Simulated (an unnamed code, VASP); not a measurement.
## MgH2: VASP beside the unnamed code

Wanted: the spread between two codes on one cell, functional and k mesh. The cell is taken from a series of runs on this material, whose earlier steps may have relaxed, scaled, displaced or heated it; both programs get it as it stands.

Program: the unnamed code. Level of theory: plane waves, with VASP 6.6.1 beside it; PBEsol. Results are calculated unless marked as measured.

## Step 1: Set-up

It takes space group P4_2/nmc (No. 137, tetragonal). The conventional cell has a = 3.317 Å, b = 3.317 Å, c = 5.111 Å, α = 90.00°, β = 90.00°, γ = 90.00°. Nearest to Mg lie 4 H at 1.89 Å. Nearest to H lie 2 Mg at 1.89 Å. Farther neighbours are not listed.

As a file:

```xyz
6
Lattice="3.3166 0.0000 0.0000 0.0000 3.3166 0.0000 0.0000 0.0000 5.1106" Properties=species:S:1:pos:R:3 pbc="T T T"
Mg    0.0000    0.0000    0.0000
Mg    1.6583    1.6583    2.5553
H     0.0000    1.6583    1.6509
H     1.6583    0.0000    3.4598
H     0.0000    1.6583    4.2062
H     1.6583    0.0000    0.9045
```

## Step 2: VASP: relaxation of cell and atoms, PBEsol, pair 1

The relaxed volume is the usual yardstick between codes: in a stiff, nearly cubic crystal its relative difference is about their pressure difference at one cell divided by the bulk modulus.

Lines of VASP's logs that name or quote its potential files are left out.

File INCAR:

```
SYSTEM = MgH2
PREC = Accurate
ENCUT = 600
EDIFF = 1E-07
NELM = 120
ISMEAR = 0
SIGMA = 0.01
LREAL = .FALSE.
ALGO = Normal
GGA = PS
NBANDS = 10
LORBIT = 11
LWAVE = .FALSE.
LCHARG = .FALSE.
ISIF = 3
IBRION = 2
NSW = 80
EDIFFG = -0.005
LASPH = .TRUE.
GGA_COMPAT = .FALSE.
NELMIN = 4
EFERMI = MIDGAP
KPAR = 2
```

File POSCAR:

```
MgH2
1.0
    3.3165520000      0.0000000000      0.0000000000
    0.0000000000      3.3165520000      0.0000000000
    0.0000000000      0.0000000000      5.1106110000
Mg H
2 4
Direct
    0.0000000000      0.0000000000      0.0000000000
    0.5000000000      0.5000000000      0.4999999022
    0.0000000000      0.5000000000      0.3230245855
    0.5000000000      0.0000000000      0.6769754145
    0.0000000000      0.5000000000      0.8230244877
    0.5000000000      0.0000000000      0.1769753167
```

File KPOINTS:

```
Automatic mesh
0
Gamma
8 8 6
0 0 0
```

Potentials, in the order of the species: Mg and H (PBE family, release 64).

On the command line:

```console
mpirun -np 2 vasp_std
```

Numbers of over 12 decimals in the logs are rounded to 6 here.

Log:

```text
[banner, memory and clock lines left out]
running    2 mpi-ranks, on    1 nodes
 distrk:  each k-point on    1 cores,    2 groups
 distr:  one band on    1 cores,    1 groups

 POSCAR found type information on POSCAR MgH
 POSCAR found :  2 types and       6 ions
|                                                                             |
|               ----> ADVICE to this user running VASP <----                  |
|                                                                             |
|     You enforced a specific xc type in the INCAR file but a different       |
|     [... a line on the potential file left out ...]
|     I HOPE YOU KNOW WHAT YOU ARE DOING!                                     |
|                                                                             |

 LDA part: xc-table for (Slater+PW92), standard interpolation
 POSCAR, INCAR and KPOINTS ok, starting setup
 FFT: planning ... GRIDC
 FFT: planning ... GRID_SOFT
 FFT: planning ... GRID
 WAVECAR not read
 entering main loop
       N       E                     dE             d eps       ncg     rms          rms(c)
DAV:   1     0.123646357494E+01    0.12365E+01   -0.33499E+03  1200   0.685E+02
DAV:   2    -0.177891565546E+02   -0.19026E+02   -0.17991E+02  1446   0.838E+01
DAV:   3    -0.186695789016E+02   -0.88042E+00   -0.87887E+00  1502   0.193E+01
DAV:   4    -0.186727433175E+02   -0.31644E-02   -0.31643E-02  1388   0.123E+00
DAV:   5    -0.186727683606E+02   -0.25043E-04   -0.25043E-04  1478   0.110E-01    0.607E+00
DAV:   6    -0.178157718605E+02    0.85700E+00   -0.60668E-01  1276   0.379E+00    0.312E+00
DAV:   7    -0.175075264360E+02    0.30825E+00   -0.79918E-01  1296   0.466E+00    0.475E-01
DAV:   8    -0.175113329710E+02   -0.38065E-02   -0.13064E-02  1304   0.747E-01    0.946E-02
DAV:   9    -0.175110636285E+02    0.26934E-03   -0.60526E-04  1386   0.132E-01    0.153E-02
DAV:  10    -0.175110721115E+02   -0.84830E-05   -0.28131E-05  1378   0.343E-02    0.106E-02
DAV:  11    -0.175110710607E+02    0.10508E-05   -0.63217E-06  1306   0.110E-02    0.230E-03
DAV:  12    -0.175110709272E+02    0.13356E-06   -0.21457E-07  1086   0.286E-03    0.189E-04
DAV:  13    -0.175110709263E+02    0.91566E-09   -0.95106E-09   672   0.662E-04
   1 F= -.17511071E+02 E0= -.17511071E+02  d E =-.175111E+02
[...]
2 F= -.17511202E+02 E0= -.17511202E+02  d E =-.131025E-03
[...]
3 F= -.17511260E+02 E0= -.17511260E+02  d E =-.188781E-03
[...]
4 F= -.17511260E+02 E0= -.17511260E+02  d E =-.189117E-03
[...]
5 F= -.17511284E+02 E0= -.17511284E+02  d E =-.237162E-04
[...]
6 F= -.17511334E+02 E0= -.17511334E+02  d E =-.737757E-04
 curvature:  -3.71 expect dE=-0.189E-04 dE for cont linesearch -0.137E-04
 ZBRENT: increasing intervall
 opt :  12.4750  next Energy=   -17.511340 (dE=-0.795E-04)
 bond charge predicted
       N       E                     dE             d eps       ncg     rms          rms(c)
DAV:   1    -0.175113616340E+02   -0.27825E-04   -0.18832E-02  1244   0.101E+00    0.394E-02
DAV:   2    -0.175113500026E+02    0.11631E-04   -0.10176E-04  1242   0.757E-02    0.234E-02
DAV:   3    -0.175113389455E+02    0.11057E-04   -0.14065E-05  1330   0.191E-02    0.102E-03
DAV:   4    -0.175113389767E+02   -0.31207E-07   -0.15235E-07  1232   0.294E-03
   7 F= -.17511339E+02 E0= -.17511339E+02  d E =-.789335E-04
 curvature:  -1.56 expect dE=-0.128E-04 dE for cont linesearch -0.405E-05
 trial: gam= 0.00000 g(F)=  0.165E-06 g(S)=  0.802E-05 ort =-0.774E-05 (trialstep = 0.349E+01)
 search vector abs. value=  0.819E-05
 reached required accuracy - stopping structural energy minimisation
```

Hardware: 2 MPI ranks of AMD EPYC 7R13 (Zen 3), shared host.

OUTCAR, selected parts (step 2):

```text
ion  position               nearest neighbor table
   1  0.000  0.000  0.000-   6 1.89   6 1.89   5 1.89   5 1.89   2 3.47   2 3.47   2 3.47   2 3.47
                             2 3.47   2 3.47   2 3.47   2 3.47
   2  0.500  0.500  0.500-   3 1.89   3 1.89   4 1.89   4 1.89   1 3.47   1 3.47   1 3.47   1 3.47
                             1 3.47   1 3.47   1 3.47   1 3.47
   3  0.000  0.500  0.323-   2 1.89   2 1.89
   4  0.500  0.000  0.677-   2 1.89   2 1.89
   5  0.000  0.500  0.823-   1 1.89   1 1.89
   6  0.500  0.000  0.177-   1 1.89   1 1.89

  LATTYP: Found a simple tetragonal cell.
 ALAT       =     3.3165520000
 C/A-ratio  =     1.5409410134

 Subroutine GETGRP returns: Found 16 space group operations
 (whereof  8 operations were pure point group operations)

The static configuration has the point symmetry D_2d.
 The point group associated with its full space group is D_4h.

 Found     60 irreducible k-points:

   k-points           NKPTS =     60   k-points in BZ     NKDIM =     60   number of bands    NBANDS=     10

   dimension x,y,z NGX =    28 NGY =   28 NGZ =   42
   dimension x,y,z NGXF=    56 NGYF=   56 NGZF=   84

   ENCUT  =  600.0 eV  44.10 Ry    6.64 a.u.   6.62  6.62 10.21*2*pi/ulx,y,z

   NELECT =       8.0000    total number of electrons

 k-points in reciprocal lattice and weights: Automatic mesh
   0.00000000  0.00000000  0.00000000       0.003
   0.12500000  0.00000000  0.00000000       0.010
   0.25000000  0.00000000  0.00000000       0.010
   0.37500000  0.00000000  0.00000000       0.010
   0.50000000  0.00000000  0.00000000       0.005
   0.12500000  0.12500000  0.00000000       0.010
   0.25000000  0.12500000  0.00000000       0.021
   0.37500000  0.12500000  0.00000000       0.021
   0.50000000  0.12500000  0.00000000       0.010
[...]
0.50000000  0.37500000  0.50000000       0.010
   0.50000000  0.50000000  0.50000000       0.003

 average (electrostatic) potential at core
       1 -39.1714       2 -39.1714       3 -33.3138       4 -33.3138       5 -33.3138
       6 -33.3138

 E-fermi :   1.9561

 k-point     1 :       0.0000    0.0000    0.0000
  band No.  band energies     occupation
      1      -7.0647      2.00000
      2      -3.0168      2.00000
      3      -0.4693      2.00000
      4       0.7558      2.00000
      5       6.3529      0.00000
      6       7.9170      0.00000
      7       7.9170      0.00000
      8       9.8009      0.00000
      9      11.0355      0.00000
    ...

 k-point     2 :       0.1250    0.0000    0.0000
  band No.  band energies     occupation
      1      -6.8678      2.00000
      2      -2.8542      2.00000
      3      -0.3562      2.00000
      4       0.2766      2.00000
      5       5.8127      0.00000
      6       7.4498      0.00000
      7       8.1050      0.00000
      8       9.0304      0.00000
      9      11.7482      0.00000
    ...

 k-point     3 :       0.2500    0.0000    0.0000
  band No.  band energies     occupation
      1      -6.2835      2.00000
      2      -2.3780      2.00000
      3      -0.9761      2.00000
      4      -0.1177      2.00000
      5       4.7117      0.00000
      6       7.3265      0.00000
      7       7.4365      0.00000
      8       8.6696      0.00000
      9      11.7871      0.00000
    ...

  Total       -0.0132855     -0.0132855      0.0253918      0.0000000      0.0000000      0.0000000
  in kB       -0.3811467     -0.3811467      0.7284639      0.0000000      0.0000000      0.0000000
  external PRESSURE =      -0.0112765 kB  Pullay stress =       0.0000000 kB

  energy-cutoff  :      600.00
  volume of cell :       55.85
      direct lattice vectors                 reciprocal lattice vectors
     3.312791297  0.000000000 -0.000000000     0.301860247  0.000000000  0.000000000
     0.000000000  3.312791297  0.000000000     0.000000000  0.301860247  0.000000000
    -0.000000000  0.000000000  5.088714984     0.000000000  0.000000000  0.196513266

 POSITION                                       TOTAL-FORCE (eV/Angst)
 -----------------------------------------------------------------------------------
      0.00000      0.00000      0.00000        -0.000000      0.000000     -0.000000
      1.65640      1.65640      2.54436         0.000000     -0.000000     -0.000000
     -0.00000      1.65640      1.63781        -0.000000      0.000000      0.000925
      1.65640      0.00000      3.45091         0.000000      0.000000     -0.000925
     -0.00000      1.65640      4.18217        -0.000000      0.000000      0.000925
      1.65640      0.00000      0.90655         0.000000      0.000000     -0.000925
 -----------------------------------------------------------------------------------
    total drift:                                0.000000     -0.000000      0.000045

  FREE ENERGIE OF THE ION-ELECTRON SYSTEM (eV)
  ---------------------------------------------------
  free  energy   TOTEN  =       -17.5113389767 eV

  energy  without entropy=      -17.5113389767  energy(sigma->0) =      -17.51133898

 reached required accuracy - stopping structural energy minimisation

 total charge
# of ion       s       p       d       tot
------------------------------------------
    1        0.151   0.146   0.043   0.339
    2        0.151   0.146   0.043   0.339
    3        0.556   0.004   0.000   0.560
    4        0.556   0.004   0.000   0.560
    5        0.556   0.004   0.000   0.560
    6        0.556   0.004   0.000   0.560
--------------------------------------------------
tot          2.527   0.305   0.085   2.917

[... 3 further parts left out ...]
```

CONTCAR:

```
MgH2
   1.00000000000000
     3.3127912966375437    0.0000000000000000   -0.0000000000000000
     0.0000000000000000    3.3127912966375437    0.0000000000000000
    -0.0000000000000000    0.0000000000000000    5.0887149836901839
  Mg              H
     2     4
Direct
     0.0000000000000000    0.0000000000000000    0.0000000000000000
     0.5000000000000000    0.5000000000000000    0.4999999022000026
     0.0000000000000000    0.5000000000000000    0.3218513201103949
     0.5000000000000000    0.0000000000000000    0.6781486798896050
     0.0000000000000000    0.5000000000000000    0.8218512223103975
     0.5000000000000000    0.0000000000000000    0.1781485820896076
```

## Step 3: unnamed code: relaxation of cell and atoms, PBEsol, pair 1

Unnamed-code runs on norm-conserving files, of PseudoDojo where its log says so.

The same cell, functional and mesh now go to the unnamed code, which takes its cutoff from its data sets.

File input.yaml:

```yaml
crystal:
  lattice:
    - [3.31655238, 0.0, 0.0]
    - [0.0, 3.31655238, 0.0]
    - [0.0, 0.0, 5.1106108242]
  atoms:
    - { symbol: Mg, position: [0.0, 0.0, 0.0] }
    - { symbol: Mg, position: [0.5, 0.5, 0.5] }
    - { symbol: H, position: [0.0, 0.5, 0.3230246121] }
    - { symbol: H, position: [0.5, 0.0, 0.6769753879] }
    - { symbol: H, position: [0.0, 0.5, 0.8230246121] }
    - { symbol: H, position: [0.5, 0.0, 0.1769753879] }
kpoints:
  mp_grid: { grid: [8, 8, 6] }
hamiltonian:
  xc: pbesol
  pseudopotentials: { kind: nc }
scf:
  occupations: { method: fixed }
output:
  forces: true
  stress: true
  eigenvalues: true
relax:
  adjacent_minimum: "off"
  f_tol: 0.001
  max_steps: 60
  cell: { stress_tol: 0.01 }
```

On the command line:

```console
dft run input.yaml --threads 4 --pin off --max-ram 7168MiB --backend cpu --events-out ev --progress --plain --runs-dir out
```

Log:

```text
Engine: dft, aarch64-unknown-linux-gnu
Pseudopotentials: kind: nc
Pseudopotential: Mg, nc, valence charge 10, recommended cutoff 1142.878222 eV (normal), Mg.nc.paw (PseudoDojo's, or run here from an input of PseudoDojo's: the run reads no file of this project's for it)
Pseudopotential: H, nc, valence charge 1, recommended cutoff 979.609905 eV (normal), H.nc.paw (PseudoDojo's, or run here from an input of PseudoDojo's: the run reads no file of this project's for it)
Functional definition: PBEsol
  exchange = pbesol_x
  correlation = pbesol_c
Crystal: 6 atoms, lattice volume = 56.214 Å³
Basis set: ecut = 1142.878222 eV, 4897 PW (Γ), exchange–correlation on 80×80×120 points (8 copies of the dense FFT grid, shifted against one another)
Bands: 18, of which v1, the nominal top of the filled ones, is band 12 counted from 1 (11 counted from 0)
Symmetry: 16 space group operations
Space group: P42/nmc (ITA 137), of the structure as read, at distance tolerance 3.8e-5 Å
k-points: 60 of 384
Non-local potential: Mg, projectors of the file, l = 0: 2, l = 1: 2
Non-local potential: H, projectors of the file, l = 0: 2, l = 1: 1
Initial density: superposition of atomic densities (chi_scale 0.1, normalization cell, long waves kept (reshape's long-wave potential 0.00 eV rms))
Initial wavefunctions: pseudopotential atomic-orbital guess
Functional: x = pbesol(κ = 0.804, μ = 0.123457), c = pbesol(β = 0.046)
SCF iter   1: F=—  HF=-3292.074195 eV  |F-HF|=—  |Δ(HF+E_count)|=         —  Δρ=7.98e-2  dr2=3.05e0  ethr=3.10e-3  ⟨swp⟩=5.0  Hψ=4658  notcnv=0  defer=222
preconditioner: auto → none  [insulator: Δε(μ)=2.337 eV  Ē_g=10.601 eV  n_scr=14 (ndim 8)  ℏωp=14.0 eV  f_vac=0.000  ε∞_Penn≈2.7]
SCF iter   2: F=—  HF=-3291.104734 eV  |F-HF|=—  |Δ(HF+E_count)|=   9.69e-1  Δρ=2.54e-2  dr2=3.30e-1  ethr=3.10e-3  ⟨swp⟩=2.2  Hψ=1944  notcnv=0  defer=226
SCF iter   3: F=—  HF=-3291.007064 eV  |F-HF|=—  |Δ(HF+E_count)|=   9.77e-2  Δρ=2.86e-3  dr2=1.61e-3  ethr=1.38e-3  ⟨swp⟩=2.1  Hψ=1350  notcnv=0  defer=236
SCF iter   4: F=—  HF=-3291.008158 eV  |F-HF|=—  |Δ(HF+E_count)|=   1.09e-3  Δρ=3.32e-4  dr2=2.34e-5  ethr=6.71e-6  ⟨swp⟩=2.3  Hψ=1325  notcnv=0  defer=237
SCF iter   5: F=—  HF=-3291.007667 eV  |F-HF|=—  |Δ(HF+E_count)|=   4.91e-4  Δρ=6.63e-5  dr2=5.45e-7  ethr=9.76e-8  ⟨swp⟩=2.9  Hψ=1801  notcnv=0  defer=236
SCF iter   6: F=-3291.007667 eV  HF=-3291.007667 eV  |F-HF|=3.92e-9  |Δ(HF+E_count)|=   1.65e-7  Δρ=6.41e-6  dr2=6.46e-9  ethr=4.17e-10  ⟨swp⟩=12.0  Hψ=6512  notcnv=0
SCF 1 converged in 6 iterations: F = -3291.007667 eV  dr2 = 6.46e-9
relax step   1: F+E_penalty+E_count = -3291.00766653 eV  Δ(F+E_penalty+E_count) = +0.000e0 eV  max|allowed force component| = 2.066e-5 eV/Å  Δτ_max = 0.0000 Å  P = +0.003 GPa  Ω = 56.214 Å³  (6 SCF iters, dr2 threshold 1.00e-7 eV, accepted)
Initial density: handed on by an earlier stage of this run
Initial wavefunctions: pseudopotential atomic-orbital guess (no wavefunctions were taken with the density)
iter 1 solved again at ethr=1.54e-8 eV; its pass at ethr=3.10e-3 eV (dr2=3.71e-6 eV) is discarded
SCF iter   1: F=—  HF=-3291.008183 eV  |F-HF|=—  |Δ(HF+E_count)|=         —  Δρ=7.34e-6  dr2=7.70e-9  ethr=1.54e-8  ⟨swp⟩=4.2  Hψ=8078  notcnv=0  defer=236
preconditioner: auto → none  [insulator: Δε(μ)=1.335 eV  Ē_g=10.089 eV  n_scr=14 (ndim 8)  ℏωp=14.0 eV  f_vac=0.000  ε∞_Penn≈2.9]
SCF iter   2: F=—  HF=-3291.007667 eV  |F-HF|=—  |Δ(HF+E_count)|=   5.17e-4  Δρ=3.19e-6  dr2=6.63e-10  ethr=3.21e-11  ⟨swp⟩=2.0  Hψ=1697  notcnv=0  defer=234
SCF iter   3: F=—  HF=-3291.007667 eV  |F-HF|=—  |Δ(HF+E_count)|=  1.28e-10  Δρ=1.20e-6  dr2=8.49e-11  ethr=2.76e-12  ⟨swp⟩=2.1  Hψ=1209  notcnv=0  defer=234
SCF iter   4: F=—  HF=-3291.007667 eV  |F-HF|=—  |Δ(HF+E_count)|=  4.96e-11  Δρ=2.01e-7  dr2=2.44e-12  ethr=1.00e-12  ⟨swp⟩=11.1  Hψ=6901  notcnv=0
SCF iter   5: F=-3291.007667 eV  HF=-3291.007667 eV  |F-HF|=9.09e-13  |Δ(HF+E_count)|=  1.36e-12  Δρ=3.89e-8  dr2=5.37e-14  ethr=1.00e-12  ⟨swp⟩=5.0  Hψ=3649  notcnv=0
SCF 2 converged in 5 iterations: F = -3291.007667 eV  dr2 = 5.37e-14
relax step   2: F+E_penalty+E_count = -3291.00766653 eV  Δ(F+E_penalty+E_count) = -1.697e-9 eV  max|allowed force component| = 1.711e-5 eV/Å  Δτ_max = 0.0000 Å  P = +0.003 GPa  Ω = 56.214 Å³  stress off target by 5.38e-3 GPa  SCF on the basis re-selected at this cell (its energy is not comparable with the rows above)  (5 SCF iters)
basis re-selected at this cell: Δ(F+E_penalty+E_count) = -1.697e-9 eV, ΔP = -0.000 GPa vs the last step (what re-selecting the basis moved, of the pressure what is left beyond the Pulay correction that the steps carried, after the strain that the cell walked since its last selection, with what the two solves' SCF thresholds leave and, on support functions, any second-order correction that the steps lacked; it is no m [...]
SCF converged after 5 iterations
Free energy (F): -3291.007667 eV
Harris-Foulkes:  -3291.007667 eV  (|F-HF|=9.09e-13)
Internal energy: -3291.007667 eV  (E = F + TS)
E sigma→0 (E₀):  -3291.007667 eV
Fermi energy:    3.852072 eV
--- Per-component energies (eV) ---
  E_band       = -734.030805
  E_kinetic    = 1907.367803
  E_local      = -3454.174913  (includes V_loc(G=0)·N_el)
  E_nonlocal   = -997.269872
  E_hartree    = 1207.340622
  E_xc         = -462.989328
  E_vxc        = -604.635072  (∫ρ·V_xc dr)
  E_ewald      = -1491.281980
  E_smearing   = -0.000000  (= −TS)
  E_closure    = 0.000000  (closes the sum)
  Σ components = -3291.007667   (vs F -3291.007667, Δ=0.00e0)
--- Forces (eV/Å), atoms counted from 1 ---
  atom   1  Mg     0.00000000     0.00000000     0.00000000
  atom   2  Mg     0.00000000     0.00000000    -0.00000000
  atom   3  H      0.00000000     0.00000000     0.00001711
  atom   4  H      0.00000000     0.00000000    -0.00001711
  atom   5  H      0.00000000     0.00000000     0.00001711
  atom   6  H      0.00000000     0.00000000    -0.00001711
  max |Σ_I F_I| component: 1.63e-19 eV/Å
--- Stress (GPa, compression-positive) ---
        0.001273       0.000000       0.000000
        0.000000       0.001273       0.000000
        0.000000       0.000000       0.005379
  P = ⅓ Tr σ = 0.0026 GPa (0.026 kbar)
--- Band table (eV; the first three rows and the last of 60) ---
  k-point 0: bands = [... 8 lower, -4.4664, -0.4336, 2.0348, 3.3376, 8.9460, 10.4764, 10.4764, 12.3297, ... 2 higher]
  k-point 1: bands = [... 8 lower, -4.3181, -1.1072, 2.7267, 3.4258, 8.7466, 10.6142, 10.6142, 13.0195, ... 2 higher]
  k-point 2: bands = [... 8 lower, -3.8773, -2.1977, 3.6247, 3.6516, 8.9150, 11.0270, 11.0270, 12.5287, ... 2 higher]
  k-point 59: bands = [... 8 lower, 1.0110, 1.0110, 1.0110, 1.0110, 6.3890, 6.3890, 6.8139, 6.8139, ... 2 higher]
--- Relaxed structure (1 steps of the walk, 1 accepted, 1 SCFs on fresh bases) ---
  F+E_penalty+E_count = -3291.00766653 eV   max|allowed force component| = 1.711e-5 eV/Å   (the final SCF, on the basis selected at the relaxed cell)
  cell:  # Å, volume = 56.2143 Å³
    - [3.31655238, 0.0, 0.0]
    - [0.0, 3.31655238, 0.0]
    - [0.0, 0.0, 5.1106108242]
  atoms:
    - { symbol: Mg, position: [0.0, 0.0, 0.0] }
    - { symbol: Mg, position: [0.5, 0.5, 0.5] }
    - { symbol: H, position: [0.0, 0.5, 0.3230246121] }
    - { symbol: H, position: [0.5, 0.0, 0.676975] }
    - { symbol: H, position: [0.0, 0.5, 0.823025] }
    - { symbol: H, position: [0.5, 0.0, 0.1769753879] }
```

Wall time 5.4 s (4 threads of Arm Neoverse V2, shared host).

Reading the cycles: dr2 is the Hartree energy of the density residual (eV), the measure of convergence; HF is the Harris–Foulkes estimate of the energy, which meets the free energy F at convergence.

## Step 4: Comparison

Known differences besides the potentials themselves: fixed occupations in the unnamed code, narrow Gaussian smearing in VASP; the data sets hold 24 valence electrons in the unnamed code (on norm-conserving files, of PseudoDojo where its log says so) and 8 in VASP; the cutoff is 1142.88 eV in the unnamed code and 600 eV in VASP; the unnamed code adds a Pulay correction to the stress that steers its cell, VASP none. Total energies have different zeros and are not compared.

Both answers:

```csv
quantity,unnamed code,VASP,difference
volume (Å³),56.21,55.85,+0.66 %
"edge a after relaxation, in the typed setting (Å)",3.317,3.313,+0.11 %
"edge c after relaxation, in the typed setting (Å)",5.111,5.089,+0.43 %
```

[end of part 1 of 2]

[Lines on the potential files, build, host, timing and source positions are cut from VASP's logs without a mark.]

[Logs are printed without paths, hosts, clocks, repeated set-up lines and the standing remarks that a program may print on its own settings, such as how far it seeks lower states.]

[Hosts, paths, dates, database ids (printed as entryN), source tags and the programs' standing remarks are cut or masked in the printed files.]

[VASP runs that did not converge can be left out without a line of their own.]
